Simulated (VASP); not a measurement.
# NaWO3 (Pm-3m) in VASP: single point with PBEsol

Aim: the single point of NaWO3 with PBEsol.

All numbers are computed with VASP 6.6.1; they aren't measurements. Logs are shortened: lines on timing, memory, paths and dates and some standing lists are left out, and cuts for length are marked.

### Step 1. The cell of the first run

It takes space group Pm-3m (No. 221, cubic). The conventional cell has a = 3.836 Å, b = 3.836 Å, c = 3.836 Å, α = 90.00°, β = 90.00°, γ = 90.00°. Within 3.6 Å of Na (site symmetry m-3m) lie 12 O at 2.71 Å and 8 W at 3.32 Å. Within 2.5 Å of W (site symmetry m-3m) lie 6 O at 1.92 Å. Within 2.5 Å of O (site symmetry 4/mmm) lie 2 W at 1.92 Å.

### Step 2. Single point, PBEsol (11.29 Å³/atom)

INCAR

```
SYSTEM = NaWO3
ALGO = Normal
EDIFF = 1E-6
ENCUT = 1340
GGA = PS
GGA_COMPAT = .FALSE.
ISIF = 2
ISMEAR = 0
LASPH = .TRUE.
LCHARG = .FALSE.
LREAL = .FALSE.
LWAVE = .FALSE.
NBANDS = 28
NELM = 120
PREC = Accurate
SIGMA = 0.1
```

KPOINTS

```
k-points
0
G
  10 10 10
  0 0 0
```

POSCAR

```
NaWO3
1.0
    3.8362188589      0.0000000000      0.0000000000
    0.0000000000      3.8362188589      0.0000000000
    0.0000000000      0.0000000000      3.8362188589
Na W O
1 1 3
Direct
    0.0000000000      0.0000000000      0.0000000000
    0.5000000000      0.5000000000      0.5000000000
    0.5000000000      0.5000000000      0.0000000000
    0.0000000000      0.5000000000      0.5000000000
    0.5000000000      0.0000000000      0.5000000000
```

Potentials or basis: VASP PAW PBE potentials, release 64 (Na_sv, W_sv, O_h).

Launch:

```sh
cat potpaw_PBE.64/Na_sv/POTCAR potpaw_PBE.64/W_sv/POTCAR potpaw_PBE.64/O_h/POTCAR > POTCAR
mpirun -np 1 vasp_std > vasp.out
```

OUTCAR:

```text
SYSTEM = NaWO3
   EDIFF = 1E-6
   ENCUT = 1340
   GGA = PS
   ISIF = 2
   ISMEAR = 0
   LASPH = .TRUE.
   LREAL = .FALSE.
   NELM = 120
   PREC = Accurate

 ion  position               nearest neighbor table
   1  0.000  0.000  0.000-
   2  0.500  0.500  0.500-   3 1.92   4 1.92   5 1.92   3 1.92   5 1.92   4 1.92
   3  0.500  0.500  0.000-   2 1.92   2 1.92
   4  0.000  0.500  0.500-   2 1.92   2 1.92
   5  0.500  0.000  0.500-   2 1.92   2 1.92

  LATTYP: Found a simple cubic cell.
 ALAT       =     3.8362188589

  Lattice vectors:

 A1 = (   3.8362188589,   0.0000000000,   0.0000000000)
 A2 = (   0.0000000000,   3.8362188589,   0.0000000000)
 A3 = (   0.0000000000,   0.0000000000,   3.8362188589)

Analysis of symmetry for initial positions (statically):
=====================================================================
 Subroutine PRICEL returns:
 Original cell was already a primitive cell.

 Routine SETGRP: Setting up the symmetry group for a
 simple cubic supercell.

 Subroutine GETGRP returns: Found 48 space group operations
 (whereof 48 operations were pure point group operations)
 out of a pool of 48 trial point group operations.

The static configuration has the point symmetry O_h .

Analysis of symmetry for dynamics (positions and initial velocities):
=====================================================================
 Subroutine PRICEL returns:
 Original cell was already a primitive cell.

 Routine SETGRP: Setting up the symmetry group for a
 simple cubic supercell.

 Subroutine GETGRP returns: Found 48 space group operations
 (whereof 48 operations were pure point group operations)
 out of a pool of 48 trial point group operations.

The dynamic configuration has the point symmetry O_h .

 Subroutine INISYM returns: Found 48 space group operations
 (whereof 48 operations are pure point group operations),
 and found     1 'primitive' translations

----------------------------------------------------------------------------------------

                                     Primitive cell
[... 91 lines left out ...]
   ISPIN  =      1    spin polarized calculation?
   LNONCOLLINEAR =      F non collinear calculations
   LSORBIT =      F    spin-orbit coupling
   LASPH  =      T    aspherical Exc in radial PAW
   ENCUT  = 1340.0 eV  98.49 Ry    9.92 a.u.  11.45 11.45 11.45*2*pi/ulx,y,z
   NELM   =    120;   NELMIN=  2; NELMDL= -5     # of ELM steps
   EDIFF  = 0.1E-05   stopping-criterion for ELM
   LREAL  =      F    real-space projection
   EDIFFG = 0.1E-04   stopping-criterion for IOM
   NSW    =      0    number of steps for IOM
   IBRION =     -1    ionic relax: 0-MD 1-quasi-New 2-CG
   NFREE  =      0    steps in history (QN), initial steepest desc. (CG)
   ISIF   =      2    stress and relaxation
   ISYM   =      2    0-nonsym 1-usesym 2-fastsym
   POTIM  = 0.5000    time-step for ionic-motion
   TEBEG  =    0.0;   TEEND  =   0.0 temperature during run
   PSTRESS=    0.0 pullay stress
   NELECT =      41.0000    total number of electrons
   NUPDOWN=      -1.0000    fix difference up-down
   EMIN   =  10.00;   EMAX   =-10.00  energy-range for DOS
   EFERMI =   0.00;   METHOD = LEGACY
   ISMEAR =     0;   SIGMA  =   0.10  broadening in eV -4-tet -1-fermi 0-gaus
   EFERMI_NEDOS =   21; number of points for ismear=-14 and -15
   IALGO  =     38    algorithm
   IMIX   =      4    mixing-type and parameters
     AMIX     =   0.40;   BMIX     =  1.00
     AMIX_MAG =   1.60;   BMIX_MAG =  1.00
  volume/ion in A,a.u.               =      11.29        76.20
  Fermi-wavevector in a.u.,A,eV,Ry     =   1.471520  2.780769 29.461650  2.165370
  Thomas-Fermi vector in A             =   2.586646
   LORBIT       =      0    0 simple, 1 ext, 2 COOP (PROOUT), +10 PAW based schemes
   GGA     = PS    functional components
   LHFCALC =     F    Hartree Fock is set to
   AEXX    =    0.0000 exact exchange contribution
   IVDW    =     0    specifies the selected vdW correction
   LEPSILON=     F    determine dielectric tensor
   LRPA    =     F    only Hartree local field effects (RPA)
 non-spin polarized calculation
 Gauss-broadening in eV      SIGMA  =   0.10
  energy-cutoff  :     1340.00
  volume of cell :       56.46
 maximum number of plane-waves:      6355
 NGX is ok and might be reduce to    48
   NGX = 23   NGY = 23   NGZ = 23

 number of electron      40.9999996 magnetization

 Free energy of the ion-electron system (eV)
  ---------------------------------------------------
  ext. energy  EPLUGINS =         0.00000000
  ---------------------------------------------------
  free energy    TOTEN  =       -41.59745652 eV

  energy without entropy =      -41.58573882  energy(sigma->0) =      -41.59159767

 E-fermi :   6.8662     XC(G=0): -11.1602

 val. band max:        6.8434643835   @ k =   0.2000   0.1000   0.0000
 cond. band min:       6.8690248065   @ k =   0.3000   0.2000   0.1000
 fundamental gap:      0.0255604230
 Fermi energy:         6.8661680038

 k-point     1 :       0.0000    0.0000    0.0000
  band No.  band energies     occupation
      1     -69.1629      2.00000
      2     -45.5159      2.00000
      3     -33.4882      2.00000
      4     -33.4882      2.00000
      5     -33.4882      2.00000
      6     -17.6023      2.00000
[... 733 lines left out ...]
     27      14.6431      0.00000
     28      16.4428      0.00000

 [... further k-points ...]

------------------------ aborting loop because EDIFF is reached ----------------------------------------

  FORCE on cell =-STRESS in cart. coord.  units (eV):
  Direction    XX          YY          ZZ          XY          YZ          ZX
  --------------------------------------------------------------------------------------
  -------------------------------------------------------------------------------------
  Total        3.0884419      3.0884419      3.0884419      0.0000000     -0.0000000      0.0000000
  in kB       87.6475730     87.6475730     87.6475730      0.0000000     -0.0000000      0.0000000
  external PRESSURE =      87.6475730 kB  Pullay stress =       0.0000000 kB

 VOLUME and BASIS-vectors are now :
 -----------------------------------------------------------------------------
  energy-cutoff  :     1340.00
  volume of cell :       56.46
      direct lattice vectors                 reciprocal lattice vectors
     3.836218859  0.000000000  0.000000000     0.260673344  0.000000000  0.000000000
     0.000000000  3.836218859  0.000000000     0.000000000  0.260673344  0.000000000
     0.000000000  0.000000000  3.836218859     0.000000000  0.000000000  0.260673344

 POSITION                                       TOTAL-FORCE (eV/Angst)
 -----------------------------------------------------------------------------------
      0.00000      0.00000      0.00000         0.000000      0.000000      0.000000
      1.91811      1.91811      1.91811         0.000000      0.000000      0.000000
      1.91811      1.91811      0.00000         0.000000      0.000000      0.000000
      0.00000      1.91811      1.91811         0.000000      0.000000      0.000000
      1.91811      0.00000      1.91811         0.000000      0.000000      0.000000
 -----------------------------------------------------------------------------------
    total drift:                                0.000000     -0.000000     -0.000000

  FREE ENERGIE OF THE ION-ELECTRON SYSTEM (eV)
  ---------------------------------------------------
  free  energy   TOTEN  =       -41.5974565153 eV

  energy  without entropy=      -41.5857388188  energy(sigma->0) =      -41.59159767
```

It took 4 min on 1 thread of AMD EPYC 7R13 (Zen 3), shared host; peak memory 0.51 GiB.

Results:

| Quantity | Value |
| --- | --- |
| Free energy | -41.5975 eV |
| Pressure | 8.8 GPa |
| Band gap on the k mesh | zero (an odd number of electrons rules out a gap without spin polarisation) |

Caveat: the cell stands under pressure; the PAW data sets were made with another functional, which shifts forces and pressure a little; spin-orbit coupling is left out, which moves the levels of the heavy elements; an odd number of electrons without spin polarisation forces a metal; a magnetic or distorted state may lie lower.

The gap in the log of VASP goes by the Fermi energy; the results here count the filled bands.